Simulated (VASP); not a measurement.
# InP: structure and properties in VASP

How well does r2SCAN reproduce what experiment finds for InP? The cell is relaxed first, and properties follow on it. The steps: full relaxation (r2SCAN), second relaxation, single point with fields (r2SCAN), bands along the symmetry lines (r2SCAN), density of states (r2SCAN), zone-centre phonons (r2SCAN), elastic tensor by finite strains (r2SCAN), optical spectrum (r2SCAN), bands along the symmetry lines (r2SCAN + SOC), band structure (HSE06), band structure (TB-mBJ) and a single point (r2SCAN), changed input. Left out of this account: 1 further run (core levels: core levels are not valid at this level). The start is a cell from a database of measured crystal structures.

Program: VASP 6.6.1. Level of theory: r2SCAN; plane waves and PAW (In_d, P), in the first sound run; inputs show where later runs differ. Results are calculated unless marked as measured.

The experiments to compare with:

“Effect of the Indentation Load on the Raman Spectra of the InP Crystal” (2022, pmc:9331096) reports for InP, zinc blende (B3), by confocal micro-Raman, 532 nm (undoped (001) wafer, vertical gradient freeze, not indented): Raman mode (TO) 306.9 ± 0.3 cm⁻¹ [TO mode is forbidden in backscattering from a (001) surface, so the line is weak].

### Step 1. The structure

Before any relaxation, the start is as follows. Symmetry: F-43m, No. 216, cubic system. Conventional cell: a = 5.869 Å, b = 5.869 Å, c = 5.869 Å, α = 90.00°, β = 90.00°, γ = 90.00°. In has 4 P at 2.54 Å nearest. Nearest to P lie 4 In at 2.54 Å. Farther neighbours are not listed.

### Step 2. Full relaxation (r2SCAN)

Properties are meant for the cell that this level of theory prefers, so cell and atoms are relaxed first (ISIF = 3) until forces and stress are small; EDIFFG sets the threshold. r2SCAN adds the kinetic-energy density, costs more than a GGA and is run with LASPH.

Contents of INCAR:

```
SYSTEM = InP
PREC = Accurate
ENCUT = 400
EDIFF = 1E-06
NELM = 100
ISMEAR = 0
SIGMA = 0.05
LREAL = .FALSE.
ALGO = Normal
METAGGA = R2SCAN
LASPH = .TRUE.
NBANDS = 15
LORBIT = 11
LWAVE = .FALSE.
LCHARG = .FALSE.
KPAR = 2
IBRION = 2
NSW = 60
ISIF = 3
EDIFFG = -0.01
```

Contents of POSCAR:

```
InP
1.0
    0.0000000000      2.9343500000      2.9343500000
    2.9343500000      0.0000000000      2.9343500000
    2.9343500000      2.9343500000      0.0000000000
In P
1 1
Direct
    0.0000000000      0.0000000000      0.0000000000
    0.2500000000      0.2500000000      0.2500000000
```

Contents of KPOINTS:

```
Automatic mesh
0
Gamma
7 7 7
0 0 0
```

Potentials, in the order of the species: In_d and P (PBE family, release 64).

Started as:

```bash
> mpirun -np 2 vasp_std
```

Log:

```text
[banner, memory and clock lines left out]
running    2 mpi-ranks, on    1 nodes
 distrk:  each k-point on    1 cores,    2 groups
 distr:  one band on    1 cores,    1 groups

 POSCAR found type information on POSCAR InP
 POSCAR found :  2 types and       2 ions
|                                                                             |
|               ----> ADVICE to this user running VASP <----                  |
|                                                                             |
|     You enforced a specific xc type in the INCAR file but a different       |
|     [... a line on the potential file left out ...]
|     I HOPE YOU KNOW WHAT YOU ARE DOING!                                     |
|                                                                             |

 LDA part: xc-table for (None), standard interpolation
 POSCAR, INCAR and KPOINTS ok, starting setup
 FFT: planning ... GRIDC
 FFT: planning ... GRID_SOFT
 FFT: planning ... GRID
 WAVECAR not read
 entering main loop
       N       E                     dE             d eps       ncg     rms          rms(c)
DAV:   1     0.822111394899E+02    0.82211E+02   -0.74595E+03   600   0.115E+03
DAV:   2    -0.284101501630E+02   -0.11062E+03   -0.10624E+03   635   0.287E+02
DAV:   3    -0.356954146612E+02   -0.72853E+01   -0.72436E+01   817   0.785E+01
DAV:   4    -0.358861253327E+02   -0.19071E+00   -0.19067E+00   749   0.134E+01
DAV:   5    -0.358945662728E+02   -0.84409E-02   -0.84407E-02   949   0.229E+00    0.748E+00
DAV:   6    -0.322968486465E+02    0.35977E+01   -0.16808E+00   747   0.302E+01    0.394E+00
DAV:   7    -0.322795557231E+02    0.17293E-01   -0.27504E-01   698   0.412E+00    0.248E+00
DAV:   8    -0.322885248498E+02   -0.89691E-02   -0.17605E-02   803   0.125E+00    0.110E+00
DAV:   9    -0.322899149420E+02   -0.13901E-02   -0.22820E-03   715   0.397E-01    0.976E-02
DAV:  10    -0.322899302626E+02   -0.15321E-04   -0.38720E-04   775   0.218E-01    0.138E-01
DAV:  11    -0.322899605305E+02   -0.30268E-04   -0.38631E-05   884   0.482E-02    0.949E-02
DAV:  12    -0.322899583730E+02    0.21574E-05   -0.35775E-05   719   0.891E-02    0.640E-02
DAV:  13    -0.322899577980E+02    0.57504E-06   -0.25906E-06   817   0.135E-02
   1 F= -.32289958E+02 E0= -.32289958E+02  d E =-.322900E+02
 curvature:   0.00 expect dE= 0.000E+00 dE for cont linesearch  0.000E+00
 trial: gam= 0.00000 g(F)=  0.356E-45 g(S)=  0.124E-01 ort = 0.000E+00 (trialstep = 0.100E+01)
 search vector abs. value=  0.124E-01
 bond charge predicted
       N       E                     dE             d eps       ncg     rms          rms(c)
DAV:   1    -0.324250133875E+02   -0.13506E+00   -0.33828E+00   747   0.388E+01    0.267E+00
DAV:   2    -0.323111893521E+02    0.11382E+00   -0.21725E-01   761   0.107E+01    0.903E-01
DAV:   3    -0.322923603325E+02    0.18829E-01   -0.52443E-02   761   0.525E+00    0.735E-01
DAV:   4    -0.322927628631E+02   -0.40253E-03   -0.33735E-03   614   0.520E-01    0.787E-01
DAV:   5    -0.322922043935E+02    0.55847E-03   -0.66593E-04   677   0.217E-01    0.355E-01
DAV:   6    -0.322918293885E+02    0.37501E-03   -0.65161E-04   783   0.259E-01    0.102E-01
DAV:   7    -0.322918442905E+02   -0.14902E-04   -0.15254E-04   628   0.944E-02    0.690E-02
DAV:   8    -0.322918379353E+02    0.63553E-05   -0.32931E-05   740   0.525E-02    0.196E-02
DAV:   9    -0.322918356105E+02    0.23248E-05   -0.64900E-06   817   0.197E-02    0.337E-02
DAV:  10    -0.322918358906E+02   -0.28009E-06   -0.22571E-07   314   0.452E-03
   2 F= -.32291836E+02 E0= -.32291836E+02  d E =-.187809E-02
 trial-energy change:   -0.001878  1 .order   -0.002264   -0.012384    0.007856
 step:   0.5841(harm=  0.6119)  dis= 0.00000  next Energy=   -32.293497 (dE=-0.354E-02)
 bond charge predicted
       N       E                     dE             d eps       ncg     rms          rms(c)
DAV:   1    -0.323168754757E+02   -0.25040E-01   -0.56234E-01   747   0.151E+01    0.117E+00
DAV:   2    -0.322965901443E+02    0.20285E-01   -0.39487E-02   768   0.487E+00    0.362E-01
DAV:   3    -0.322935300471E+02    0.30601E-02   -0.79716E-03   775   0.210E+00    0.318E-01
DAV:   4    -0.322935811755E+02   -0.51128E-04   -0.49312E-04   614   0.204E-01    0.329E-01
DAV:   5    -0.322935655447E+02    0.15631E-04   -0.60403E-05   841   0.747E-02    0.215E-01
DAV:   6    -0.322934734219E+02    0.92123E-04   -0.21709E-04   811   0.176E-01    0.989E-02
DAV:   7    -0.322934593811E+02    0.14041E-04   -0.13083E-04   716   0.899E-02    0.426E-02
DAV:   8    -0.322934615859E+02   -0.22048E-05   -0.81007E-06   719   0.339E-02    0.258E-02
DAV:   9    -0.322934627960E+02   -0.12102E-05   -0.23927E-06   690   0.197E-02    0.991E-03
DAV:  10    -0.322934634577E+02   -0.66169E-06   -0.67653E-07   347   0.101E-02
   3 F= -.32293463E+02 E0= -.32293463E+02  d E =-.350566E-02
 curvature:  -0.30 expect dE=-0.648E-06 dE for cont linesearch -0.648E-06
 trial: gam=-0.01294 g(F)=  0.149E-43 g(S)=  0.213E-05 ort = 0.162E-03 (trialstep = 0.917E+00)
 search vector abs. value=  0.466E-09
 reached required accuracy - stopping structural energy minimisation
```

Run time: 2.5 min. Hardware: 2 MPI ranks of AMD EPYC 7571, shared host; peak memory 0.26 GiB.

Lines that name or quote the potential files are left out of all logs, and their timing lines are given in words.

From OUTCAR (step 2):

```text
ion  position               nearest neighbor table
   1  0.000  0.000  0.000-   2 2.54   2 2.54   2 2.54   2 2.54
   2  0.250  0.250  0.250-   1 2.54   1 2.54   1 2.54   1 2.54

  LATTYP: Found a face centered cubic cell.
 ALAT       =     5.8687000000

 Subroutine GETGRP returns: Found 24 space group operations
 (whereof 24 operations were pure point group operations)

The static configuration has the point symmetry T_d .

 Found     20 irreducible k-points:

   k-points           NKPTS =     20   k-points in BZ     NKDIM =     20   number of bands    NBANDS=     15

   dimension x,y,z NGX =    28 NGY =   28 NGZ =   28
   dimension x,y,z NGXF=    56 NGYF=   56 NGZF=   56

   ENCUT  =  400.0 eV  29.40 Ry    5.42 a.u.   6.77  6.77  6.77*2*pi/ulx,y,z

   NELECT =      18.0000    total number of electrons

 k-points in reciprocal lattice and weights: Automatic mesh
   0.00000000  0.00000000  0.00000000       0.003
   0.14285714  0.00000000  0.00000000       0.023
   0.28571429  0.00000000  0.00000000       0.023
   0.42857143  0.00000000  0.00000000       0.023
   0.14285714  0.14285714  0.00000000       0.017
   0.28571429  0.14285714  0.00000000       0.070
   0.42857143  0.14285714  0.00000000       0.070
  -0.42857143  0.14285714  0.00000000       0.070
  -0.28571429  0.14285714  0.00000000       0.070
[...]
-0.42857143  0.42857143  0.14285714       0.070
  -0.28571429  0.42857143  0.14285714       0.070

 average (electrostatic) potential at core
       1-101.4369       2 -85.9499

 E-fermi :   5.0719

 k-point     1 :       0.0000    0.0000    0.0000
  band No.  band energies     occupation
    ...
      5      -9.6686      2.00000
      6      -7.0709      2.00000
      7       4.7808      2.00000
      8       4.7808      2.00000
      9       4.7808      2.00000
     10       5.8240      0.00000
     11       9.2198      0.00000
     12       9.2198      0.00000
     13       9.2198      0.00000
     14      13.7924      0.00000
    ...

 k-point     2 :       0.1429    0.0000    0.0000
  band No.  band energies     occupation
    ...
      5      -9.6683      2.00000
      6      -6.8342      2.00000
      7       3.0034      2.00000
      8       4.5473      2.00000
      9       4.5473      2.00000
     10       6.8173      0.00000
     11       9.4574      0.00000
     12       9.5708      0.00000
     13       9.5708      0.00000
     14      13.9305      0.00000
    ...

 k-point     3 :       0.2857    0.0000    0.0000
  band No.  band energies     occupation
    ...
      5      -9.6645      2.00000
      6      -6.1955      2.00000
      7       0.8216      2.00000
      8       4.1217      2.00000
      9       4.1217      2.00000
     10       6.8350      0.00000
     11       9.9841      0.00000
     12       9.9841      0.00000
     13      10.8994      0.00000
     14      13.9714      0.00000
    ...

  Total        0.0054222      0.0054222      0.0054222      0.0000000      0.0000000      0.0000000
  in kB        0.1689476      0.1689476      0.1689476      0.0000000      0.0000000      0.0000000
  external PRESSURE =       0.1689476 kB  Pullay stress =       0.0000000 kB

  energy-cutoff  :      400.00
  volume of cell :       51.42
      direct lattice vectors                 reciprocal lattice vectors
    -0.000000000  2.951451857  2.951451857    -0.169408150  0.169408150  0.169408150
     2.951451857  0.000000000  2.951451857     0.169408150 -0.169408150  0.169408150
     2.951451857  2.951451857 -0.000000000     0.169408150  0.169408150 -0.169408150

 POSITION                                       TOTAL-FORCE (eV/Angst)
 -----------------------------------------------------------------------------------
      0.00000      0.00000     -0.00000        -0.000000     -0.000000     -0.000000
      1.47573      1.47573      1.47573         0.000000      0.000000      0.000000
 -----------------------------------------------------------------------------------
    total drift:                                0.000003      0.000003      0.000003

  FREE ENERGIE OF THE ION-ELECTRON SYSTEM (eV)
  ---------------------------------------------------
  free  energy   TOTEN  =       -32.2934634577 eV

  energy  without entropy=      -32.2934634577  energy(sigma->0) =      -32.29346346

 reached required accuracy - stopping structural energy minimisation

 total charge
# of ion       s       p       d       tot
------------------------------------------
    1        0.816   0.782   9.900  11.498
    2        1.018   1.506   0.000   2.523
--------------------------------------------------
tot          1.833   2.288   9.900  14.021

[... 3 further parts left out ...]
```

The gap is read on the k-mesh alone, so it is an upper bound where the band edges lie off the mesh. The PAW data sets were made with PBE, which is usual practice but a small mismatch for other functionals. The run keeps the 24 symmetry operations of its start, so it cannot find a distortion of lower symmetry.

Relaxation path:

```tsv
step	energy less that of the first step (eV)	largest force (eV/Å)	pressure (GPa)	volume (Å³)
1	0.0000	0.0000	1.31	50.53
2	-0.0019	0.0000	-0.81	52.06
3	-0.0035	0.0000	0.02	51.42
```

```tsv
conventional cell, symmetrised	before	after	change
a (Å)	5.869	5.903	+0.6 %
b (Å)	5.869	5.903	+0.6 %
c (Å)	5.869	5.903	+0.6 %
volume (Å³/atom)	25.27	25.71	+1.8 %
```

Final coordinates:

```xyz
2
Lattice="0.0000 2.9515 2.9515 2.9515 0.0000 2.9515 2.9515 2.9515 0.0000" Properties=species:S:1:pos:R:3 pbc="T T T"
In    0.0000    0.0000    0.0000
P     1.4757    1.4757    1.4757
```

This step gave:

```yaml
electrons: 18
bands: 15
irreducible_k_points: 20
symmetry_operations: 24
free_energy_toten: -32.29 eV
fermi_energy: 5.072 eV
pressure: 0.01689 GPa
metallic: no
valence_top_at_k: 0, 0, 0
conduction_bottom_at_k: 0, 0, 0
least_direct_gap_at_k: 0, 0, 0
scf_cycles_over_all_ionic_steps: 33
gap_on_the_k_mesh: 1.043 eV
least_direct_gap_on_the_k_mesh: 1.043 eV
```

It ends with forces that vanish by symmetry and a pressure of 0.02 GPa. The volume lies +1.8 % from that of the database's start.

### Step 3. Second relaxation

The basis stayed that of the start cell while the cell moved. A rerun from the cell reached resets it; the error of the finite cutoff stays.

INCAR is that of step 2.

Contents of POSCAR:

```
InP
1.0
    0.0000000000      2.9514518571      2.9514518571
    2.9514518571      0.0000000000      2.9514518571
    2.9514518571      2.9514518571      0.0000000000
In P
1 1
Direct
    0.0000000000      0.0000000000      0.0000000000
    0.2500000000      0.2500000000      0.2500000000
```

KPOINTS is that of step 2.

Started as:

```bash
> mpirun -np 2 vasp_std
```

Log:

```text
[banner, memory and clock lines left out]
running    2 mpi-ranks, on    1 nodes
 distrk:  each k-point on    1 cores,    2 groups
 distr:  one band on    1 cores,    1 groups

 POSCAR found type information on POSCAR InP
 POSCAR found :  2 types and       2 ions
 [... a notice as in an earlier step ...]

 LDA part: xc-table for (None), standard interpolation
 POSCAR, INCAR and KPOINTS ok, starting setup
 FFT: planning ... GRIDC
 FFT: planning ... GRID_SOFT
 FFT: planning ... GRID
 WAVECAR not read
 entering main loop
       N       E                     dE             d eps       ncg     rms          rms(c)
DAV:   1     0.798110430807E+02    0.79811E+02   -0.75718E+03   607   0.114E+03
DAV:   2    -0.286682174181E+02   -0.10848E+03   -0.10409E+03   649   0.289E+02
DAV:   3    -0.357065321611E+02   -0.70383E+01   -0.70108E+01   775   0.779E+01
DAV:   4    -0.358918179457E+02   -0.18529E+00   -0.18525E+00   813   0.136E+01
DAV:   5    -0.359000505760E+02   -0.82326E-02   -0.82325E-02   884   0.231E+00    0.727E+00
DAV:   6    -0.322988855447E+02    0.36012E+01   -0.16854E+00   768   0.299E+01    0.386E+00
DAV:   7    -0.322830636421E+02    0.15822E-01   -0.26786E-01   691   0.411E+00    0.242E+00
DAV:   8    -0.322923509632E+02   -0.92873E-02   -0.17408E-02   775   0.125E+00    0.107E+00
DAV:   9    -0.322938170584E+02   -0.14661E-02   -0.23010E-03   709   0.395E-01    0.111E-01
DAV:  10    -0.322938304156E+02   -0.13357E-04   -0.37242E-04   817   0.212E-01    0.153E-01
DAV:  11    -0.322938624019E+02   -0.31986E-04   -0.38381E-05   834   0.483E-02    0.998E-02
DAV:  12    -0.322938588293E+02    0.35726E-05   -0.46196E-05   761   0.104E-01    0.754E-02
DAV:  13    -0.322938585178E+02    0.31150E-06   -0.25859E-06   789   0.120E-02
   1 F= -.32293859E+02 E0= -.32293859E+02  d E =-.322939E+02
 curvature:   0.00 expect dE= 0.000E+00 dE for cont linesearch  0.000E+00
 trial: gam= 0.00000 g(F)=  0.100E-44 g(S)=  0.397E-04 ort = 0.000E+00 (trialstep = 0.100E+01)
 search vector abs. value=  0.397E-04
 bond charge predicted
       N       E                     dE             d eps       ncg     rms          rms(c)
DAV:   1    -0.322942893689E+02   -0.43054E-03   -0.10661E-02   754   0.211E+00    0.173E-01
DAV:   2    -0.322939085840E+02    0.38078E-03   -0.74273E-04   775   0.654E-01    0.557E-02
DAV:   3    -0.322938476379E+02    0.60946E-04   -0.16136E-04   775   0.297E-01    0.391E-02
DAV:   4    -0.322938489432E+02   -0.13053E-05   -0.10133E-05   649   0.291E-02    0.401E-02
DAV:   5    -0.322938478680E+02    0.10752E-05   -0.54068E-07   328   0.808E-03    0.308E-02
DAV:   6    -0.322938417234E+02    0.61446E-05   -0.59649E-06   792   0.258E-02    0.167E-02
DAV:   7    -0.322938420821E+02   -0.35865E-06   -0.64931E-07   363   0.832E-03
   2 F= -.32293842E+02 E0= -.32293842E+02  d E =0.164357E-04
 trial-energy change:    0.000016  1 .order    0.000000   -0.000040    0.000040
 step:   0.2616(harm=  0.4976)  dis= 0.00000  next Energy=   -32.293863 (dE=-0.490E-05)
 bond charge predicted
       N       E                     dE             d eps       ncg     rms          rms(c)
DAV:   1    -0.322941020755E+02   -0.26035E-03   -0.59264E-03   747   0.156E+00    0.122E-01
DAV:   2    -0.322938896151E+02    0.21246E-03   -0.40668E-04   768   0.484E-01    0.384E-02
DAV:   3    -0.322938585794E+02    0.31036E-04   -0.85872E-05   768   0.216E-01    0.317E-02
DAV:   4    -0.322938589537E+02   -0.37435E-06   -0.54114E-06   600   0.212E-02
   3 F= -.32293859E+02 E0= -.32293859E+02  d E =-.435894E-06
 curvature:  -0.19 expect dE=-0.561E-06 dE for cont linesearch -0.561E-06
 trial: gam=-0.19704 g(F)=  0.439E-44 g(S)=  0.289E-05 ort = 0.107E-04 (trialstep = 0.852E+00)
 search vector abs. value=  0.211E-06
 reached required accuracy - stopping structural energy minimisation
```

The job ended after 2 min (2 MPI ranks; peak memory 0.26 GiB; 3.6 min of CPU time).

OUTCAR, selected parts (step 3):

```text
  LATTYP: Found a face centered cubic cell.
 ALAT       =     5.9029037142

The static configuration has the point symmetry T_d .

 Found     20 irreducible k-points:

   ENCUT  =  400.0 eV  29.40 Ry    5.42 a.u.   6.81  6.81  6.81*2*pi/ulx,y,z

   NELECT =      18.0000    total number of electrons

 E-fermi :   5.0670

 k-point     1 :       0.0000    0.0000    0.0000
  band No.  band energies     occupation
    ...
      5      -9.6710      2.00000
      6      -7.0726      2.00000
      7       4.7764      2.00000
      8       4.7764      2.00000
      9       4.7764      2.00000
     10       5.8160      0.00000
     11       9.2143      0.00000
     12       9.2144      0.00000
     13       9.2144      0.00000
     14      13.7843      0.00000
    ...

 k-point     2 :       0.1429    0.0000    0.0000
  band No.  band energies     occupation
    ...
      5      -9.6707      2.00000
      6      -6.8361      2.00000
      7       2.9986      2.00000
      8       4.5430      2.00000
      9       4.5430      2.00000
     10       6.8101      0.00000
     11       9.4517      0.00000
     12       9.5652      0.00000
     13       9.5652      0.00000
     14      13.9255      0.00000
    ...

  Total        0.0063210      0.0063210      0.0063210      0.0000000      0.0000000      0.0000000
  in kB        0.1968653      0.1968653      0.1968653      0.0000000      0.0000000      0.0000000
  external PRESSURE =       0.1968653 kB  Pullay stress =       0.0000000 kB

  energy-cutoff  :      400.00
  volume of cell :       51.44
      direct lattice vectors                 reciprocal lattice vectors
     0.000000000  2.951888164  2.951888164    -0.169383111  0.169383111  0.169383111
     2.951888164 -0.000000000  2.951888164     0.169383111 -0.169383111  0.169383111
     2.951888164  2.951888164  0.000000000     0.169383111  0.169383111 -0.169383111

 POSITION                                       TOTAL-FORCE (eV/Angst)
 -----------------------------------------------------------------------------------
      0.00000      0.00000      0.00000         0.000000      0.000000      0.000000
      1.47594      1.47594      1.47594        -0.000000     -0.000000     -0.000000
 -----------------------------------------------------------------------------------
    total drift:                                0.000003      0.000003      0.000003

  FREE ENERGIE OF THE ION-ELECTRON SYSTEM (eV)
  ---------------------------------------------------
  free  energy   TOTEN  =       -32.2938589537 eV

  energy  without entropy=      -32.2938589537  energy(sigma->0) =      -32.29385895

 total charge
# of ion       s       p       d       tot
------------------------------------------
    1        0.816   0.782   9.900  11.498
    2        1.018   1.505   0.000   2.523
--------------------------------------------------
tot          1.834   2.287   9.900  14.021

[... 5 parts as in an earlier step ...]

[... 6 further parts left out ...]
```

Little changed from the start: no atom moved by 0.005 Å and no cell edge by 0.1 %.

This step gave:

- Fermi energy: 5.067 eV
- pressure: 0.01969 GPa
- SCF cycles over all ionic steps: 24
- gap on the k-mesh: 1.040 eV
- least direct gap on the k-mesh: 1.040 eV

It ends with forces that vanish by symmetry and a pressure of 0.02 GPa. The volume moved by only 0.04 %, so the volume is settled.

[end of part 1 of 6]

[Lines on the potential files, build, host, timing and source positions are cut from VASP's logs without a mark.]

[Logs are printed without paths, hosts, clocks, repeated set-up lines and the standing remarks that a program may print on its own settings, such as how far it seeks lower states.]

[Hosts, paths, dates, database ids (printed as entryN), source tags and the programs' standing remarks are cut or masked in the printed files.]

[A measured line is paired with the nearest computed mode of its activity, which favours agreement.]

[In band tables of VASP the shares of atoms and orbitals are scaled to a sum of 1 inside the atoms' spheres.]
